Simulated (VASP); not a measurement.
# BePd in VASP: further runs, part 2 of 2

VASP 6.6.1.

## Step 3: Single point, r2SCAN (strain +0.030 along x and y, +0.030 along z)

POSCAR reads:

```
BePd
1.0
    2.8973900000      0.0000000000      0.0000000000
    0.0000000000      2.8973900000      0.0000000000
    0.0000000000      0.0000000000      2.8973900000
Be Pd
1 1
Direct
    0.0000000000      0.0000000000      0.0000000000
    0.5000000000      0.5000000000      0.5000000000
```

INCAR.step1 reads:

```
PREC = Accurate
ENCUT = 520
ISMEAR = 0
SIGMA = 0.15
LREAL = F
LASPH = T
NELM = 80
NBANDS = 13
GGA = PE
ALGO = Normal
EDIFF = 1E-4
LWAVE = T
LCHARG = F
```

INCAR.step2 reads:

```
PREC = Accurate
ENCUT = 520
EDIFF = 1E-6
ISMEAR = 0
SIGMA = 0.15
LREAL = F
LASPH = T
NELM = 80
ALGO = Normal
ISIF = 2
LWAVE = F
LCHARG = F
METAGGA = R2SCAN
LMIXTAU = T
NBANDS = 13
ISTART = 1
```

KPOINTS reads:

```
Automatic mesh
0
Gamma
  16 16 16
```

Potentials or basis: VASP PAW PBE potentials, release 64 (Be, Pd).

Run with:

```bash
$ cat potpaw_PBE.64/Be/POTCAR potpaw_PBE.64/Pd/POTCAR > POTCAR
$ cp INCAR.step1 INCAR
$ mpirun -np 1 vasp_std > vasp.out
$ cp INCAR.step2 INCAR
$ mpirun -np 1 vasp_std > vasp.out
```

OUTCAR:

```text
PREC = Accurate
   ENCUT = 520
   EDIFF = 1E-6
   ISMEAR = 0
   LREAL = F
   LASPH = T
   NELM = 80
   ISIF = 2
   METAGGA = R2SCAN
   ISTART = 1

 ion  position               nearest neighbor table
   1  0.000  0.000  0.000-   2 2.51   2 2.51   2 2.51   2 2.51   2 2.51   2 2.51   2 2.51   2 2.51

   2  0.500  0.500  0.500-   1 2.51   1 2.51   1 2.51   1 2.51   1 2.51   1 2.51   1 2.51   1 2.51

  LATTYP: Found a simple cubic cell.
 ALAT       =     2.8973900000

  Lattice vectors:

 A1 = (   2.8973900000,   0.0000000000,   0.0000000000)
 A2 = (   0.0000000000,   2.8973900000,   0.0000000000)
 A3 = (   0.0000000000,   0.0000000000,   2.8973900000)

Analysis of symmetry for initial positions (statically):
=====================================================================
 Subroutine PRICEL returns:
 Original cell was already a primitive cell.

 Routine SETGRP: Setting up the symmetry group for a
 simple cubic supercell.

 Subroutine GETGRP returns: Found 48 space group operations
 (whereof 48 operations were pure point group operations)
 out of a pool of 48 trial point group operations.

The static configuration has the point symmetry O_h .

Analysis of symmetry for dynamics (positions and initial velocities):
=====================================================================
 Subroutine PRICEL returns:
 Original cell was already a primitive cell.

 Routine SETGRP: Setting up the symmetry group for a
 simple cubic supercell.

 Subroutine GETGRP returns: Found 48 space group operations
 (whereof 48 operations were pure point group operations)
 out of a pool of 48 trial point group operations.

The dynamic configuration has the point symmetry O_h .

 Subroutine INISYM returns: Found 48 space group operations
 (whereof 48 operations are pure point group operations),
 and found     1 'primitive' translations

[... 117 lines left out ...]
  Thomas-Fermi vector in A             =   2.425221
   LORBIT       =      0    0 simple, 1 ext, 2 COOP (PROOUT), +10 PAW based schemes
   METAGGA = R2SCAN    functional components
   LHFCALC =     F    Hartree Fock is set to
   AEXX    =    0.0000 exact exchange contribution
   IVDW    =     0    specifies the selected vdW correction
   LEPSILON=     F    determine dielectric tensor
   LRPA    =     F    only Hartree local field effects (RPA)
 non-spin polarized calculation
 Gauss-broadening in eV      SIGMA  =   0.15
  energy-cutoff  :      520.00
  volume of cell :       24.32
 maximum number of plane-waves:       691
 NGX is ok and might be reduce to    24
   NGX = 11   NGY = 11   NGZ = 11

 number of electron      12.0000001 magnetization

 Free energy of the ion-electron system (eV)
  ---------------------------------------------------
  ext. energy  EPLUGINS =         0.00000000
  ---------------------------------------------------
  free energy    TOTEN  =       -28.37340036 eV

  energy without entropy =      -28.36352071  energy(sigma->0) =      -28.36846054

 E-fermi :   8.5594     XC(G=0): -12.9422

 val. band max:        8.5488106659   @ k =   0.5000   0.2500   0.1250
 cond. band min:       8.5963561662   @ k =   0.4375   0.3125   0.3125
 fundamental gap:      0.0475455003
 Fermi energy:         8.5594167926

 k-point     1 :       0.0000    0.0000    0.0000
  band No.  band energies     occupation
      1      -0.9989      2.00000
      2       3.3842      2.00000
      3       3.3842      2.00000
      4       6.2869      2.00000
      5       6.2869      2.00000
      6       6.2869      2.00000
      7      14.3097      0.00000
      8      14.3097      0.00000
      9      14.3097      0.00000
     10      22.6628      0.00000
     11      22.6628      0.00000
     12      25.0564      0.00000
     13      29.7939      0.00000
[... 354 lines left out ...]
  band No.  band energies     occupation
      1       2.2278      2.00000
      2       3.3456      2.00000
      3       4.0108      2.00000
      4       4.9698      2.00000
      5       5.4218      2.00000
      6       6.2467      2.00000
      7       8.4658      1.62248
      8      17.3535      0.00000
      9      18.8738      0.00000
     10      20.5135      0.00000
     11      22.1389      0.00000
     12      24.0179      0.00000
     13      25.1495      0.00000

 [... further k-points ...]
[... 5 lines left out ...]
  --------------------------------------------------------------------------------------
  -------------------------------------------------------------------------------------
  Total       -2.0149721     -2.0149721     -2.0149721     -0.0000000      0.0000000      0.0000000
  in kB     -132.7268399   -132.7268399   -132.7268399     -0.0000000      0.0000000      0.0000000
  external PRESSURE =    -132.7268399 kB  Pullay stress =       0.0000000 kB

 VOLUME and BASIS-vectors are now :
 -----------------------------------------------------------------------------
  energy-cutoff  :      520.00
  volume of cell :       24.32
      direct lattice vectors                 reciprocal lattice vectors
     2.897390000  0.000000000  0.000000000     0.345138211  0.000000000  0.000000000
     0.000000000  2.897390000  0.000000000     0.000000000  0.345138211  0.000000000
     0.000000000  0.000000000  2.897390000     0.000000000  0.000000000  0.345138211

 POSITION                                       TOTAL-FORCE (eV/Angst)
 -----------------------------------------------------------------------------------
      0.00000      0.00000      0.00000         0.000000      0.000000      0.000000
      1.44870      1.44870      1.44870         0.000000      0.000000      0.000000
 -----------------------------------------------------------------------------------
    total drift:                                0.000000     -0.000000     -0.000000

  FREE ENERGIE OF THE ION-ELECTRON SYSTEM (eV)
  ---------------------------------------------------
  free  energy   TOTEN  =       -28.3734003593 eV

  energy  without entropy=      -28.3635207124  energy(sigma->0) =      -28.36846054
```

OUTCAR.step1:

```text
PREC = Accurate
   ENCUT = 520
   ISMEAR = 0
   LREAL = F
   LASPH = T
[... 606 lines left out ...]
 -----------------------------------------------------------------------------------
      0.00000      0.00000      0.00000         0.000000      0.000000      0.000000
      1.44870      1.44870      1.44870         0.000000      0.000000      0.000000
 -----------------------------------------------------------------------------------
    total drift:                                0.000000     -0.000000     -0.000000

  FREE ENERGIE OF THE ION-ELECTRON SYSTEM (eV)
  ---------------------------------------------------
  free  energy   TOTEN  =       -10.0882489938 eV

  energy  without entropy=      -10.0778268076  energy(sigma->0) =      -10.08303790
```

It took 50 s on 1 thread of Intel Xeon 6975P-C (Granite Rapids), shared host; peak memory 0.18 GiB.

Results:

| Quantity | Value |
| --- | --- |
| Free energy | -28.3734 eV |
| Pressure | -13.3 GPa |
| Band gap on the k mesh | zero (band 6 reaches 13.37 eV, above the bottom of band 7 at 7.25 eV) |

Caveat: the cell differs from its parent crystal (strain +0.030 along x and y, +0.030 along z); the PAW data sets were made with another functional, which shifts forces and pressure a little.

## Step 4: Single point, r2SCAN (strain -0.030 along x and y, -0.015 along z)

POSCAR reads:

```
BePd
1.0
    2.7286100000      0.0000000000      0.0000000000
    0.0000000000      2.7286100000      0.0000000000
    0.0000000000      0.0000000000      2.7708050000
Be Pd
1 1
Direct
    0.0000000000      0.0000000000      0.0000000000
    0.5000000000      0.5000000000      0.5000000000
```

INCAR.step1 reads:

```
SYSTEM = BePd
PREC = Accurate
ENCUT = 520
ISMEAR = 0
SIGMA = 0.15
LREAL = .False.
LASPH = .True.
NELM = 60
NBANDS = 13
GGA = PE
ALGO = Normal
EDIFF = 1E-4
LWAVE = .True.
LCHARG = .False.
```

INCAR.step2 reads:

```
SYSTEM = BePd
PREC = Accurate
ENCUT = 520
EDIFF = 1E-6
ISMEAR = 0
SIGMA = 0.15
LREAL = .False.
LASPH = .True.
NELM = 60
ALGO = Normal
ISIF = 2
LWAVE = .False.
LCHARG = .True.
METAGGA = R2SCAN
LMIXTAU = .True.
LELF = .True.
LVHAR = .True.
NBANDS = 13
ISTART = 1
```

KPOINTS reads:

```
regular mesh
0
Gamma
  16 16 16
  0 0 0
```

Run with:

```bash
$ cat potpaw_PBE.64/Be/POTCAR potpaw_PBE.64/Pd/POTCAR > POTCAR
$ cp INCAR.step1 INCAR
$ mpirun -np 1 vasp_std > vasp.out
$ cp INCAR.step2 INCAR
$ mpirun -np 1 vasp_std > vasp.out
```

Run time: 2.1 min. Hardware: 1 thread of Intel Xeon 6975P-C (Granite Rapids), shared host; peak memory 0.23 GiB.

Results (log left out):

```
Free energy            : -28.3774 eV
Pressure               : 17.6 GPa
Band gap on the k mesh : zero (band 6 reaches 16.47 eV, above the bottom of band 7 at 9.57 eV)
```

Stress tensor (GPa, compression positive):
```
17.80  0.00  0.00
 0.00 17.80  0.00
 0.00  0.00 17.12
```

Levels at points of the mesh, in eV from the Fermi level:
```tsv
k point	band 4	band 5	band 6	band 7	band 8	band 9
(0.00, 0.00, 0.00)	-2.71	-2.71	-2.63	5.62	6.13	6.13
(0.50, 0.00, 0.00)	-4.61	-4.45	-2.53	0.13	11.43	11.70
(0.50, 0.50, 0.00)	-3.97	-2.19	-2.19	-1.37	6.46	7.03
(0.00, 0.00, 0.50)	-4.42	-4.42	-2.48	-0.14	11.63	11.63
(0.50, 0.00, 0.50)	-3.80	-2.34	-2.26	-1.47	6.22	6.86
(0.50, 0.50, 0.50)	-1.40	-1.30	5.43	6.09	6.12	6.12
```

Caveat: the cell differs from its parent crystal (strain -0.030 along x and y, -0.015 along z); the PAW data sets were made with another functional, which shifts forces and pressure a little.

## Step 5: Single point, r2SCAN (strain -0.030 along x and y, +0.000 along z)

POSCAR, as its differences from that of step 4:

```diff
@@ -4,3 +4,3 @@
     0.0000000000      2.7286100000      0.0000000000
-    0.0000000000      0.0000000000      2.7708050000
+    0.0000000000      0.0000000000      2.8130000000
 Be Pd
```

INCAR.step1 reads:

```
PREC     = Accurate       # precision mode
ENCUT    = 520            # plane-wave cutoff, eV
ISMEAR   = 0              # smearing method
SIGMA    = 0.15           # smearing width, eV
LREAL    = False          # projectors in reciprocal space
LASPH    = True           # aspherical terms in the spheres
NELM     = 60             # most SCF steps
NBANDS   = 13             # bands
GGA      = PE             # functional
ALGO     = Normal         # electronic algorithm
EDIFF    = 1E-4           # SCF threshold, eV
LWAVE    = True           # write WAVECAR
LCHARG   = False          # write CHGCAR
```

INCAR.step2 reads:

```
PREC     = Accurate       # precision mode
ENCUT    = 520            # plane-wave cutoff, eV
EDIFF    = 1E-7           # SCF threshold, eV
ISMEAR   = 0              # smearing method
SIGMA    = 0.15           # smearing width, eV
LREAL    = False          # projectors in reciprocal space
LASPH    = True           # aspherical terms in the spheres
NELM     = 60             # most SCF steps
ALGO     = Normal         # electronic algorithm
ISIF     = 2              # what is computed and relaxed
LWAVE    = False          # write WAVECAR
LCHARG   = False          # write CHGCAR
METAGGA  = R2SCAN         # meta-GGA
LMIXTAU  = True         
NBANDS   = 13             # bands
ISTART   = 1
```

KPOINTS reads:

```
Automatic mesh
0
Gamma
  16 16 16
```

Run with:

```bash
$ cat potpaw_PBE.64/Be/POTCAR potpaw_PBE.64/Pd/POTCAR > POTCAR
$ cp INCAR.step1 INCAR
$ mpirun -np 1 vasp_std > vasp.out
$ cp INCAR.step2 INCAR
$ mpirun -np 1 vasp_std > vasp.out
```

Wall time 2.1 min (1 thread of Intel Xeon 6975P-C (Granite Rapids), shared host); peak memory 0.23 GiB.

The run converged. Its results:

| Item | Value |
| --- | --- |
| Free energy | -28.4072 eV |
| Pressure | 13.8 GPa |
| Band gap on the k mesh | zero (band 6 reaches 16.17 eV, above the bottom of band 7 at 9.31 eV) |

Stress tensor (GPa, compression positive):
```
14.15  0.00  0.00
 0.00 14.15  0.00
 0.00  0.00 13.18
```

Levels at points of the mesh, in eV from the Fermi level:
| k point | band 4 | band 5 | band 6 | band 7 | band 8 | band 9 |
| --- | --- | --- | --- | --- | --- | --- |
| (0.00, 0.00, 0.00) | -2.66 | -2.66 | -2.51 | 5.31 | 6.31 | 6.31 |
| (0.50, 0.00, 0.00) | -4.61 | -4.30 | -2.47 | 0.23 | 11.21 | 11.74 |
| (0.50, 0.50, 0.00) | -3.95 | -2.04 | -2.04 | -1.27 | 6.54 | 7.03 |
| (0.00, 0.00, 0.50) | -4.24 | -4.24 | -2.38 | -0.30 | 11.59 | 11.59 |
| (0.50, 0.00, 0.50) | -3.63 | -2.32 | -2.16 | -1.46 | 6.08 | 6.71 |
| (0.50, 0.50, 0.50) | -1.41 | -1.21 | 5.40 | 6.06 | 6.12 | 6.12 |

Caveat: the cell differs from its parent crystal (strain -0.030 along x and y, +0.000 along z); the PAW data sets were made with another functional, which shifts forces and pressure a little.

## Step 6: Single point, r2SCAN (strain -0.015 along x and y, -0.030 along z)

POSCAR reads:

```
BePd
1.0
    2.7708050000      0.0000000000      0.0000000000
    0.0000000000      2.7708050000      0.0000000000
    0.0000000000      0.0000000000      2.7286100000
Be Pd
1 1
Direct
    0.0000000000      0.0000000000      0.0000000000
    0.5000000000      0.5000000000      0.5000000000
```

INCAR.step1 reads:

```
SYSTEM = BePd
PREC     = Accurate       ! precision mode
ENCUT    = 520            ! plane-wave cutoff, eV
ISMEAR   = 0              ! smearing method
SIGMA    = 0.15           ! smearing width, eV
LREAL    = .False.        ! projectors in reciprocal space
LASPH    = .True.         ! aspherical terms in the spheres
NELM     = 80             ! most SCF steps
NBANDS   = 13             ! bands
GGA      = PE             ! functional
ALGO     = Normal         ! electronic algorithm
EDIFF    = 1E-4           ! SCF threshold, eV
LWAVE    = .True.         ! write WAVECAR
LCHARG   = .False.        ! write CHGCAR
```

INCAR.step2 reads:

```
SYSTEM = BePd
PREC     = Accurate       ! precision mode
ENCUT    = 520            ! plane-wave cutoff, eV
EDIFF    = 1E-6           ! SCF threshold, eV
ISMEAR   = 0              ! smearing method
SIGMA    = 0.15           ! smearing width, eV
LREAL    = .False.        ! projectors in reciprocal space
LASPH    = .True.         ! aspherical terms in the spheres
NELM     = 80             ! most SCF steps
ALGO     = Normal         ! electronic algorithm
ISIF     = 2              ! what is computed and relaxed
LWAVE    = .False.        ! write WAVECAR
LCHARG   = .False.        ! write CHGCAR
METAGGA  = R2SCAN         ! meta-GGA
LMIXTAU  = .True.       
NBANDS   = 13             ! bands
ISTART   = 1
```

KPOINTS reads:

```
regular mesh
0
Gamma
  16 16 16
  0 0 0
```

Potentials or basis: VASP PAW PBE potentials, release 64 (Be, Pd).

Run with:

```bash
$ cat potpaw_PBE.64/Be/POTCAR potpaw_PBE.64/Pd/POTCAR > POTCAR
$ cp INCAR.step1 INCAR
$ mpirun -np 1 vasp_std > vasp.out
$ cp INCAR.step2 INCAR
$ mpirun -np 1 vasp_std > vasp.out
```

It took 86 s on 1 thread of Intel Xeon 6975P-C (Granite Rapids), shared host; peak memory 0.24 GiB.

The run converged. Its results:

```
Free energy            : -28.4080 eV
Pressure               : 13.7 GPa
Band gap on the k mesh : zero (band 6 reaches 16.17 eV, above the bottom of band 7 at 9.31 eV)
```

Stress tensor (GPa, compression positive):
```
13.12  0.00  0.00
 0.00 13.12  0.00
 0.00  0.00 14.74
```

Levels at points of the mesh, in eV from the Fermi level:
```csv
k point,band 3,band 4,band 5,band 6,band 7,band 8,band 9,band 10
"(0.00, 0.00, 0.00)",-6.32,-2.69,-2.61,-2.61,5.78,5.78,6.29,15.14
"(0.50, 0.00, 0.00)",-5.36,-4.45,-4.29,-2.45,-0.06,11.37,11.64,11.87
"(0.50, 0.50, 0.00)",-3.72,-3.72,-2.27,-2.27,-1.48,6.04,6.68,10.05
"(0.00, 0.00, 0.50)",-5.18,-4.48,-4.48,-2.51,0.21,11.44,11.44,11.78
"(0.50, 0.00, 0.50)",-3.89,-3.81,-2.20,-2.12,-1.39,6.28,6.85,9.71
"(0.50, 0.50, 0.50)",-7.26,-1.39,-1.28,5.38,6.06,6.06,6.10,7.29
```

Caveat: the cell differs from its parent crystal (strain -0.015 along x and y, -0.030 along z); the PAW data sets were made with another functional, which shifts forces and pressure a little.

## Step 7: The runs side by side

```tsv
cell	gap on the mesh (eV)	pressure (GPa)
a = 2.729 Å, 2 atoms	none	21.7
a = 2.897 Å, 2 atoms	none	-13.3
a = 2.729, b = 2.729, c = 2.771 Å, 2 atoms	none	17.6
a = 2.729, b = 2.729, c = 2.813 Å, 2 atoms	none	13.8
a = 2.771, b = 2.771, c = 2.729 Å, 2 atoms	none	13.7
```

Alike in all rows: task single point; level r2SCAN; potentials or basis VASP PAW PBE potentials, release 64 (Be, Pd); no spin polarisation; k mesh 16 × 16 × 16; cutoff (eV) 520; smearing gaussian 0.15 eV.

Caveats: the PAW data sets were made with another functional, which shifts forces and pressure a little.

Total energies depend on the potentials used, so only differences within one code and one set of settings carry meaning.
